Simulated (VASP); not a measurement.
# NbRh (Pmma) in VASP: single point with PBE

Aim: the single point of NbRh with PBE.

Program: VASP 6.6.1. These are calculated values, not measurements. Logs are shortened: lines on timing, memory, paths and dates and some standing lists are left out, and cuts for length are marked.

**1. The structure**

Symmetry: Pmma, No. 51, orthorhombic system. The conventional cell has a = 4.510 Å, b = 2.813 Å, c = 4.808 Å, α = 90.00°, β = 90.00°, γ = 90.00°. Nb (site symmetry mm2) is surrounded by 8 Rh at 2.74 to 2.83 Å and 4 Nb at 2.81 to 2.85 Å. Around Rh (site symmetry mm2) lie 8 Nb at 2.74 to 2.83 Å and 4 Rh at 2.80 to 2.81 Å.

**2. Single point, PBE**

The input, INCAR:

```
SYSTEM = NbRh
PREC = Accurate
ENCUT = 520
EDIFF = 1E-7
ISMEAR = 0
SIGMA = 0.1
LREAL = .FALSE.
LASPH = .TRUE.
NELM = 100
ALGO = Normal
ISIF = 2
LWAVE = .FALSE.
LCHARG = .FALSE.
GGA = PE
NBANDS = 36
```

The input, KPOINTS:

```
Automatic mesh
0
G
  4 6 4
  0 0 0
```

The input, POSCAR:

```
NbRh
1.0
    4.5100000000      0.0000000000      0.0000000000
    0.0000000000      2.8130000000      0.0000000000
    0.0000000000      0.0000000000      4.8080000000
Nb Rh
2 2
Direct
    0.2500000000      0.0000000000      0.1820000000
    0.7500000000      0.0000000000      0.8180000000
    0.2500000000      0.5000000000      0.6720000000
    0.7500000000      0.5000000000      0.3280000000
```

Potentials or basis: VASP PAW PBE potentials, release 64 (Nb_sv, Rh_pv).

On the command line:

```
> cat potpaw_PBE.64/Nb_sv/POTCAR potpaw_PBE.64/Rh_pv/POTCAR > POTCAR
> mpirun -np 1 vasp_std > vasp.out
```

OUTCAR:

```text
SYSTEM = NbRh
   PREC = Accurate
   ENCUT = 520
   EDIFF = 1E-7
   ISMEAR = 0
   LREAL = .FALSE.
   LASPH = .TRUE.
   NELM = 100
   ISIF = 2
   GGA = PE

 ion  position               nearest neighbor table
   1  0.250  0.000  0.182-   3 2.74   3 2.74   4 2.75   4 2.75   4 2.75   4 2.75   3 2.83   3 2.83
                             2 2.85   2 2.85
   2  0.750  0.000  0.818-   4 2.74   4 2.74   3 2.75   3 2.75   3 2.75   3 2.75   4 2.83   4 2.83
                             1 2.85   1 2.85
   3  0.250  0.500  0.672-   1 2.74   1 2.74   2 2.75   2 2.75   2 2.75   2 2.75   4 2.80   4 2.80
                             1 2.83   1 2.83
   4  0.750  0.500  0.328-   2 2.74   2 2.74   1 2.75   1 2.75   1 2.75   1 2.75   3 2.80   3 2.80
                             2 2.83   2 2.83

  LATTYP: Found a simple orthorhombic cell.
 ALAT       =     2.8130000000
 B/A-ratio  =     1.6032705297
 C/A-ratio  =     1.7092072520

  Lattice vectors:

 A1 = (   0.0000000000,  -2.8130000000,   0.0000000000)
 A2 = (   4.5100000000,   0.0000000000,   0.0000000000)
 A3 = (   0.0000000000,   0.0000000000,   4.8080000000)

Analysis of symmetry for initial positions (statically):
=====================================================================
 Subroutine PRICEL returns:
 Original cell was already a primitive cell.

 Routine SETGRP: Setting up the symmetry group for a
 simple orthorhombic supercell.

 Subroutine GETGRP returns: Found  8 space group operations
 (whereof  4 operations were pure point group operations)
 out of a pool of  8 trial point group operations.

The static configuration has the point symmetry C_2h.
 The point group associated with its full space group is D_2h.

Analysis of symmetry for dynamics (positions and initial velocities):
=====================================================================
 Subroutine PRICEL returns:
 Original cell was already a primitive cell.

 Routine SETGRP: Setting up the symmetry group for a
 simple orthorhombic supercell.

 Subroutine GETGRP returns: Found  8 space group operations
 (whereof  4 operations were pure point group operations)
 out of a pool of  8 trial point group operations.

The dynamic configuration has the point symmetry C_2h.
 The point group associated with its full space group is D_2h.

 Subroutine INISYM returns: Found  8 space group operations
 (whereof  4 operations are pure point group operations),
 and found     1 'primitive' translations

----------------------------------------------------------------------------------------

                                     Primitive cell

  volume of cell :      60.9973

  direct lattice vectors                    reciprocal lattice vectors
     4.510000000  0.000000000  0.000000000     0.221729490  0.000000000  0.000000000
     0.000000000  2.813000000  0.000000000     0.000000000  0.355492357  0.000000000
     0.000000000  0.000000000  4.808000000     0.000000000  0.000000000  0.207986689

  length of vectors
     4.510000000  2.813000000  4.808000000     0.221729490  0.355492357  0.207986689

  position of ions in fractional coordinates (direct lattice)
     0.250000000  0.000000000  0.182000000
     0.750000000  0.000000000  0.818000000
     0.250000000  0.500000000  0.672000000
     0.750000000  0.500000000  0.328000000

  ion indices of the primitive-cell ions
   primitive index   ion index
                 1           1
                 2           2
                 3           3
                 4           4

----------------------------------------------------------------------------------------

 KPOINTS: Automatic mesh

Automatic generation of k-mesh.
 Grid dimensions read from file:
 generate k-points for:    4    6    4

 Generating k-lattice:

  Cartesian coordinates                     Fractional coordinates (reciprocal lattice)
     0.055432373  0.000000000  0.000000000     0.250000000  0.000000000  0.000000000
     0.000000000  0.059248726  0.000000000     0.000000000  0.166666667  0.000000000
     0.000000000  0.000000000  0.051996672     0.000000000  0.000000000  0.250000000

  Length of vectors
     0.055432373  0.059248726  0.051996672

  Shift w.r.t. Gamma in fractional coordinates (k-lattice)
     0.000000000  0.000000000  0.000000000

 Subroutine IBZKPT returns following result:
 ===========================================

 Found     36 irreducible k-points:

 Following reciprocal coordinates:
            Coordinates               Weight
  0.000000  0.000000  0.000000      1.000000
  0.250000  0.000000  0.000000      2.000000
  0.500000  0.000000  0.000000      1.000000
  0.000000  0.166667  0.000000      2.000000
  0.250000  0.166667  0.000000      4.000000
  0.500000  0.166667  0.000000      2.000000
[... 16 lines left out ...]
  0.250000  0.500000  0.250000      4.000000
  0.500000  0.500000  0.250000      2.000000
 [... further k-points ...]
   k-points           NKPTS =     36   k-points in BZ     NKDIM =     36   number of bands    NBANDS=     36
   number of dos      NEDOS =    301   number of ions     NIONS =      4
   total plane-waves  NPLWV =  31104
   dimension x,y,z NGX =    36 NGY =   24 NGZ =   36
   dimension x,y,z NGXF=    72 NGYF=   48 NGZF=   72
   ions per type =               2   2
   NGX,Y,Z   is equivalent  to a cutoff of  13.27, 14.18, 12.45 a.u.
   NGXF,Y,Z  is equivalent  to a cutoff of  26.54, 28.37, 24.90 a.u.
 SYSTEM =  NbRh
   PREC   = accura    normal or accurate (medium, high low for compatibility)
   ISTART =      0    job   : 0-new  1-cont  2-samecut
   ICHARG =      2    charge: 1-file 2-atom 10-const
   ISPIN  =      1    spin polarized calculation?
   LNONCOLLINEAR =      F non collinear calculations
   LSORBIT =      F    spin-orbit coupling
   LASPH  =      T    aspherical Exc in radial PAW
   ENCUT  =  520.0 eV  38.22 Ry    6.18 a.u.   8.39  5.23  8.94*2*pi/ulx,y,z
   NELM   =    100;   NELMIN=  2; NELMDL= -5     # of ELM steps
   EDIFF  = 0.1E-06   stopping-criterion for ELM
   LREAL  =      F    real-space projection
   EDIFFG = 0.1E-05   stopping-criterion for IOM
   NSW    =      0    number of steps for IOM
   IBRION =     -1    ionic relax: 0-MD 1-quasi-New 2-CG
   NFREE  =      0    steps in history (QN), initial steepest desc. (CG)
   ISIF   =      2    stress and relaxation
   ISYM   =      2    0-nonsym 1-usesym 2-fastsym
   POTIM  = 0.5000    time-step for ionic-motion
   TEBEG  =    0.0;   TEEND  =   0.0 temperature during run
   PSTRESS=    0.0 pullay stress
   NELECT =      56.0000    total number of electrons
   NUPDOWN=      -1.0000    fix difference up-down
   EMIN   =  10.00;   EMAX   =-10.00  energy-range for DOS
   EFERMI =   0.00;   METHOD = LEGACY
   ISMEAR =     0;   SIGMA  =   0.10  broadening in eV -4-tet -1-fermi 0-gaus
   EFERMI_NEDOS =   21; number of points for ismear=-14 and -15
   IALGO  =     38    algorithm
   IMIX   =      4    mixing-type and parameters
     AMIX     =   0.40;   BMIX     =  1.00
     AMIX_MAG =   1.60;   BMIX_MAG =  1.00
  volume/ion in A,a.u.               =      15.25       102.91
  Fermi-wavevector in a.u.,A,eV,Ry     =   1.591111  3.006765 34.444993  2.531636
  Thomas-Fermi vector in A             =   2.689702
   LORBIT       =      0    0 simple, 1 ext, 2 COOP (PROOUT), +10 PAW based schemes
   GGA     = PE    functional components
   LHFCALC =     F    Hartree Fock is set to
   AEXX    =    0.0000 exact exchange contribution
   IVDW    =     0    specifies the selected vdW correction
   LEPSILON=     F    determine dielectric tensor
   LRPA    =     F    only Hartree local field effects (RPA)
 non-spin polarized calculation
 Gauss-broadening in eV      SIGMA  =   0.10
  energy-cutoff  :      520.00
  volume of cell :       61.00
 maximum number of plane-waves:      1672
 NGX is ok and might be reduce to    36
   NGX = 17   NGY = 11   NGZ = 17

 number of electron      55.9999996 magnetization

 Free energy of the ion-electron system (eV)
  ---------------------------------------------------
  ext. energy  EPLUGINS =         0.00000000
  ---------------------------------------------------
  free energy    TOTEN  =       -36.38339432 eV

  energy without entropy =      -36.35241139  energy(sigma->0) =      -36.36790286

 E-fermi :  12.2858     XC(G=0): -13.3966

 val. band max:       12.2724425928   @ k =   0.2500   0.1667   0.0000
 cond. band min:      12.3048234832   @ k =   0.2500   0.1667   0.2500
 fundamental gap:      0.0323808904
 Fermi energy:        12.2857868117

 k-point     1 :       0.0000    0.0000    0.0000
  band No.  band energies     occupation
      1     -42.5295      2.00000
      2     -42.4181      2.00000
      3     -34.2491      2.00000
      4     -34.2181      2.00000
      5     -34.1365      2.00000
      6     -34.0797      2.00000
[... 28 lines left out ...]
     35      16.4658      0.00000
     36      16.6072      0.00000

 k-point     2 :       0.2500    0.0000    0.0000
  band No.  band energies     occupation
      1     -42.5145      2.00000
      2     -42.4358      2.00000
      3     -34.2437      2.00000
      4     -34.2272      2.00000
      5     -34.1250      2.00000
      6     -34.0794      2.00000
[... 28 lines left out ...]
     35      16.0630      0.00000
     36      16.4021      0.00000

 k-point     3 :       0.5000    0.0000    0.0000
  band No.  band energies     occupation
      1     -42.4765      2.00000
      2     -42.4765      2.00000
      3     -34.2377      2.00000
      4     -34.2377      2.00000
      5     -34.0959      2.00000
      6     -34.0959      2.00000
[... 28 lines left out ...]
     35      16.3643      0.00000
     36      16.3643      0.00000
[... 742 lines left out ...]
 k-point    23 :       0.2500    0.5000    0.2500
  band No.  band energies     occupation
      1     -42.3867      2.00000
      2     -42.3105      2.00000
      3     -34.3103      2.00000
      4     -34.2909      2.00000
      5     -34.2193      2.00000
      6     -34.1957      2.00000
[... 28 lines left out ...]
     35      17.4311      0.00000
     36      18.7293      0.00000

 k-point    24 :       0.5000    0.5000    0.2500
  band No.  band energies     occupation
      1     -42.3481      2.00000
      2     -42.3481      2.00000
      3     -34.3027      2.00000
      4     -34.3027      2.00000
      5     -34.2139      2.00000
      6     -34.2139      2.00000
[... 28 lines left out ...]
     35      17.2905      0.00000
     36      17.2905      0.00000

 [... further k-points ...]
[... 5 lines left out ...]
  --------------------------------------------------------------------------------------
  -------------------------------------------------------------------------------------
  Total        3.1108796      2.7018711      5.2601980      0.0000000      0.0000000      0.0000000
  in kB       81.7114766     70.9683130    138.1662399      0.0000000      0.0000000      0.0000000
  external PRESSURE =      96.9486765 kB  Pullay stress =       0.0000000 kB

 VOLUME and BASIS-vectors are now :
 -----------------------------------------------------------------------------
  energy-cutoff  :      520.00
  volume of cell :       61.00
      direct lattice vectors                 reciprocal lattice vectors
     4.510000000  0.000000000  0.000000000     0.221729490  0.000000000  0.000000000
     0.000000000  2.813000000  0.000000000     0.000000000  0.355492357  0.000000000
     0.000000000  0.000000000  4.808000000     0.000000000  0.000000000  0.207986689

 POSITION                                       TOTAL-FORCE (eV/Angst)
 -----------------------------------------------------------------------------------
      1.12750      0.00000      0.87506        -0.000000     -0.000000      0.312921
      3.38250      0.00000      3.93294         0.000000     -0.000000     -0.312921
      1.12750      1.40650      3.23098        -0.000000      0.000000      0.684867
      3.38250      1.40650      1.57702         0.000000     -0.000000     -0.684867
 -----------------------------------------------------------------------------------
    total drift:                                0.000000     -0.000000     -0.000000

  FREE ENERGIE OF THE ION-ELECTRON SYSTEM (eV)
  ---------------------------------------------------
  free  energy   TOTEN  =       -36.3833943197 eV

  energy  without entropy=      -36.3524113922  energy(sigma->0) =      -36.36790286
```

It took 32 s on 1 thread of Intel Xeon 6975P-C (Granite Rapids), shared host; peak memory 0.21 GiB.

What came out:

- Free energy: -36.3834 eV
- Pressure: 9.7 GPa
- Largest force: 0.685 eV/Å
- Band gap on the k mesh: none (metal or under the smearing width)

Forces in eV/Å, atoms in the order of the input:
```
Nb   0.000  0.000  0.313
Nb   0.000  0.000 -0.313
Rh   0.000  0.000  0.685
Rh   0.000  0.000 -0.685
```

Levels at points of the mesh, in eV from the Fermi level:
```
           k point  band 24  band 25  band 26  band 27  band 28  band 29  band 30  band 31  band 32  band 33
(0.00, 0.00, 0.00)    -1.64    -1.57    -1.28    -0.61    -0.12    -0.11     0.29     1.49     3.04     3.41
(0.50, 0.00, 0.00)    -2.19    -1.17    -1.17    -1.12    -1.12     1.10     1.10     1.74     1.74     2.81
(0.00, 0.50, 0.00)    -2.26    -1.95    -0.84    -0.61    -0.60    -0.22     0.71     1.94     2.70     3.02
(0.50, 0.50, 0.00)    -2.40    -1.01    -1.01    -0.81    -0.81     0.64     0.64     1.26     1.26     4.19
(0.00, 0.00, 0.50)    -1.61    -1.56    -1.54    -1.19    -1.02    -0.62    -0.32     0.16     1.69     2.33
(0.50, 0.00, 0.50)    -1.80    -1.51    -1.51    -1.07    -1.07    -0.89    -0.89     1.76     1.76     1.99
(0.00, 0.50, 0.50)    -1.52    -0.87    -0.59    -0.15     0.06     1.28     1.40     1.79     4.01     4.06
(0.50, 0.50, 0.50)    -1.04     0.58     0.58     1.03     1.03     1.84     1.84     1.96     1.96     3.85
```

Caveat: the k mesh is coarse (spacing up to 0.37 Å⁻¹), so the values aren't converged.
